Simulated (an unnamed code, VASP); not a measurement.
# InP in two plane-wave programs, part 2 of 2

Wanted: the spread between two codes on one cell, functional and k mesh. The cell is taken from a series of VASP runs on this material, whose earlier steps may have relaxed, scaled or displaced it; both programs get it as it stands.

VASP 6.6.1 and the unnamed code.

So far. Step 4 (Comparison): The walks stopped with 0.00 GPa left in the unnamed code and -0.01 GPa in VASP; each walk ends within a tolerance, so the volume difference is uncertain by about these residues over the bulk modulus, most in soft cells.

### 5. VASP: relaxation of cell and atoms, HSE06

Level of this step: HSE06; plane waves and PAW (In_d, P) (VASP).

The relaxed volume is the usual yardstick between codes: its relative difference is about their pressure difference at one cell divided by the bulk modulus.

The run reads the wave functions of an earlier VASP run, which isn't shown here.

Input file INCAR:

```
SYSTEM = InP
PREC = Accurate
ENCUT = 450
EDIFF = 1E-07
NELM = 100
ISMEAR = 0
SIGMA = 0.03
LREAL = .FALSE.
ALGO = Normal
LHFCALC = .TRUE.
AEXX = 0.25
GGA = PE
HFSCREEN = 0.2
LASPH = .TRUE.
NBANDS = 15
PRECFOCK = Fast
LORBIT = 11
LWAVE = .FALSE.
LCHARG = .FALSE.
KPAR = 2
IBRION = 2
NSW = 50
ISIF = 3
EDIFFG = -0.002
```

Input file POSCAR:

```
InP
1.0
    0.0000000000      2.9343500000      2.9343500000
    2.9343500000      0.0000000000      2.9343500000
    2.9343500000      2.9343500000      0.0000000000
In P
1 1
Direct
    0.0000000000      0.0000000000      0.0000000000
    0.7500000000      0.7500000000      0.7500000000
```

Input file KPOINTS:

```
Automatic mesh
0
Gamma
4 4 4
0 0 0
```

PAW data sets: In_d and P (PBE family, release 64).

On the command line:

```
> mpirun -np 2 vasp_std
```

Numbers of over 12 decimals in the logs are rounded to 6 here.

What it wrote:

```text
[banner, memory and clock lines left out]
running    2 mpi-ranks, on    1 nodes
[...]
LDA part: xc-table for (Slater+PW92), standard interpolation
 found WAVECAR, reading the header
 POSCAR, INCAR and KPOINTS ok, starting setup
[...]
reading WAVECAR
 the WAVECAR file was read successfully
 initial charge from wavefunction
 entering main loop
       N       E                     dE             d eps       ncg     rms          rms(c)
DAV:   1    -0.992486227920E+01   -0.99249E+01   -0.50450E-01   328   0.114E+01    0.336E+00
DAV:   2    -0.993026418495E+01   -0.54019E-02   -0.53807E-02   299   0.210E+00    0.385E+00
DAV:   3    -0.992812175738E+01    0.21424E-02   -0.54451E-03   351   0.915E-01    0.288E+00
DAV:   4    -0.992775099396E+01    0.37076E-03   -0.94420E-04   319   0.358E-01    0.181E+00
[...]
DAV:   8    -0.992768799334E+01    0.10037E-05   -0.17859E-06   261   0.121E-02    0.246E-01
DAV:   9    -0.992768738327E+01    0.61007E-06   -0.61719E-07   254   0.619E-03    0.148E-01
[...]
DAV:  15    -0.993016678756E+01    0.15929E-06   -0.27223E-08   127   0.174E-03    0.187E-03
DAV:  16    -0.993016671686E+01    0.70695E-07   -0.14209E-08   120   0.120E-03
   2 F= -.99301667E+01 E0= -.99301667E+01  d E =-.247926E-02
 trial-energy change:   -0.002479  1 .order   -0.002503   -0.012290    0.007284
 step:   0.6262(harm=  0.6279)  dis= 0.00000  next Energy=    -9.931530 (dE=-0.384E-02)
[...]
N       E                     dE             d eps       ncg     rms          rms(c)
DAV:   1    -0.994683191457E+01   -0.16665E-01   -0.42624E-01   289   0.132E+01    0.101E+00
DAV:   2    -0.993551175835E+01    0.11320E-01   -0.12488E-02   320   0.283E+00    0.443E-01
DAV:   3    -0.993201734435E+01    0.34944E-02   -0.58507E-03   324   0.172E+00    0.200E-01
DAV:   4    -0.993159972413E+01    0.41762E-03   -0.12959E-03   317   0.636E-01    0.201E-01
[...]
DAV:  13    -0.993155076971E+01   -0.17969E-06   -0.21130E-08   120   0.153E-03    0.188E-03
DAV:  14    -0.993155088478E+01   -0.11507E-06   -0.86332E-09   120   0.105E-03    0.119E-03
DAV:  15    -0.993155096678E+01   -0.81998E-07   -0.50866E-09   120   0.754E-04
   3 F= -.99315510E+01 E0= -.99315510E+01  d E =-.386351E-02
[...]
reached required accuracy - stopping structural energy minimisation
```

Hardware: 2 MPI ranks of AMD EPYC 7R43 (Zen 3), shared host.

Parts of OUTCAR (step 5):

```text
  Total       -0.0027756     -0.0027756     -0.0027756      0.0000000     -0.0000000      0.0000000
  in kB       -0.0863805     -0.0863805     -0.0863805      0.0000000     -0.0000000      0.0000000
  external PRESSURE =      -0.0863805 kB  Pullay stress =       0.0000000 kB

 POSITION                                       TOTAL-FORCE (eV/Angst)
 -----------------------------------------------------------------------------------
      0.00000      0.00000      0.00000         0.000000     -0.000000      0.000000
      4.42892      4.42892      4.42892        -0.000000      0.000000     -0.000000
 -----------------------------------------------------------------------------------
    total drift:                                0.000005      0.000005      0.000001

  FREE ENERGIE OF THE ION-ELECTRON SYSTEM (eV)
  ---------------------------------------------------
  free  energy   TOTEN  =        -9.9315509668 eV

  energy  without entropy=       -9.9315509668  energy(sigma->0) =       -9.93155097

[... 1 part as in an earlier step ...]

[... 3 further parts left out ...]
[key lines of the parts left out:]
E-fermi :   4.6774
```

The k-mesh is coarse for exact exchange; levels may shift by about 0.1 eV on a finer one.

### 6. The unnamed code: relaxation of cell and atoms, HSE06

The same cell, functional, mesh and smearing now go to the unnamed code, which takes its cutoff from its data sets.

The cell is taken from a series of VASP runs on this material, whose earlier steps may have relaxed, scaled or displaced it; both programs get it as it stands.

Input file input.yaml:

```yaml
crystal:
  lattice:
    - [0.0, 2.93435, 2.93435]
    - [2.93435, 0.0, 2.93435]
    - [2.93435, 2.93435, 0.0]
  atoms:
    - { symbol: In, position: [0.0, 0.0, 0.0] }
    - { symbol: P, position: [0.75, 0.75, 0.75] }
hamiltonian:
  xc: { exchange: pbe, correlation: pbe, exx: { coeff: 0.25, omega: 0.2 } }
  pseudopotentials: { kind: paw }
kpoints:
  mp_grid: { grid: [4, 4, 4] }
scf:
  occupations: { method: gaussian, width: 0.03 }
relax:
  f_tol: 0.01
  max_steps: 60
  cell: { stress_tol: 0.05 }
output:
  forces: true
  stress: true
```

On the command line:

```
> dft run input.yaml --threads 4 --pin off --max-ram 9216MiB --backend cpu --events-out ev --progress --plain --runs-dir out
```

What it wrote:

```text
[...]
Crystal: 2 atoms, lattice volume = 50.532 Å³
Basis set: ecut = 420 eV, 965 PW (Γ), exchange–correlation on 60×60×60 points (8 copies of the dense FFT grid, shifted against one another)
Bands: 13, of which v1, the nominal top of the filled ones, is band 9 counted from 1 (8 counted from 0)
Symmetry: 24 space group operations
[...]
k-points: 8 of 64 (time reversal used)
[...]
guard bands above this table: 2 of the run's 13 bands. The solve was not asked for them (output.publish_guard_bands: true or output.eigenvalues: true publishes all)
--- Relaxed structure (3 steps of the walk, 3 accepted, 1 SCFs on fresh bases) ---
[...]
cell:  # Å, volume = 51.5170 Å³
    - [0, 2.953295, 2.953295]
    - [2.953295, 0, 2.953295]
    - [2.953295, 2.953295, 0]
  atoms:
    - { symbol: In, position: [0, 0, 0] }
    - { symbol: P, position: [0.75, 0.75, 0.75] }
[key lines of the parts left out:]
Free energy (F): -6358.425164 eV
Fermi energy:    7.003899 eV
P = ⅓ Tr σ = -0.0089 GPa (-0.089 kbar)
```

Elapsed: 16 s, on 4 threads of Intel Xeon Platinum 8488C (Sapphire Rapids), shared host; peak memory 0.75 GiB.

### 7. Side by side

What differs besides the data sets and the points named for the pairs above, as far as they apply: exact exchange at q = 0 is treated differently, which shows on coarse meshes; the cutoff is 420 eV in the unnamed code and 450 eV in VASP; VASP takes a coarser grid for exact exchange (PRECFOCK = Fast). Total energies have different zeros and are not compared.

Compared:

```csv
quantity,unnamed code,VASP,difference
volume (Å³),51.52,51.48,+0.07 %
"edge a after relaxation, in the typed setting (Å)",4.177,4.176,+0.02 %
```

The walks stopped with -0.01 GPa left in the unnamed code and -0.01 GPa in VASP; each walk ends within a tolerance, so the volume difference is uncertain by about these residues over the bulk modulus, most in soft cells.

### 8. Outcome

```json
{
 "difference in volume (relaxation of cell and atoms, r2SCAN with rVV10)": "-0.0024 %",
 "difference in volume (relaxation of cell and atoms, HSE06)": "0.069 %"
}
```

The difference in volume is 0.069 % (relaxation of cell and atoms, HSE06), within the 1.2 % picked in this series as the mark of a large difference, as far as the stopping tolerances let one tell. Such differences can come from data sets, numerical settings and the points named under the comparisons, not from the functional's error against experiment.

[Lines on the potential files, build, host, timing and source positions are cut from VASP's logs without a mark.]

[Logs are printed without paths, hosts, clocks, repeated set-up lines and the standing remarks that a program may print on its own settings, such as how far it seeks lower states.]

[Hosts, paths, dates, database ids (printed as entryN), source tags and the programs' standing remarks are cut or masked in the printed files.]
